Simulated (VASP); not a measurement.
For cubic LiCl (rock salt), PBE GGA, VASP's PBE PAW potentials (set 64) run with VASP 6.6.1 gives ε∞ = 2.96, a static ε₀ = 14.79 and a transverse optical mode at 172 cm⁻¹.

Task: Estimate the longitudinal optical frequency at Γ.

Result: By the Lyddane-Sachs-Teller relation, ω_LO = ω_TO √(ε₀/ε∞) = 172 × √(14.79/2.96) = 384 cm⁻¹.

Measured: ε∞ 2.75 at 297 K (computed value off by +7.7 %), as given by H. H. Li, Journal of Physical and Chemical Reference Data (1976), doi:10.1063/1.555536 [long-wavelength limit of the electronic terms of a dispersion formula fitted to measured refractive indices over 0.17-16.0 um; lattice terms left out].

The compound is LiCl in the rock salt structure. The cell was not relaxed at this level.
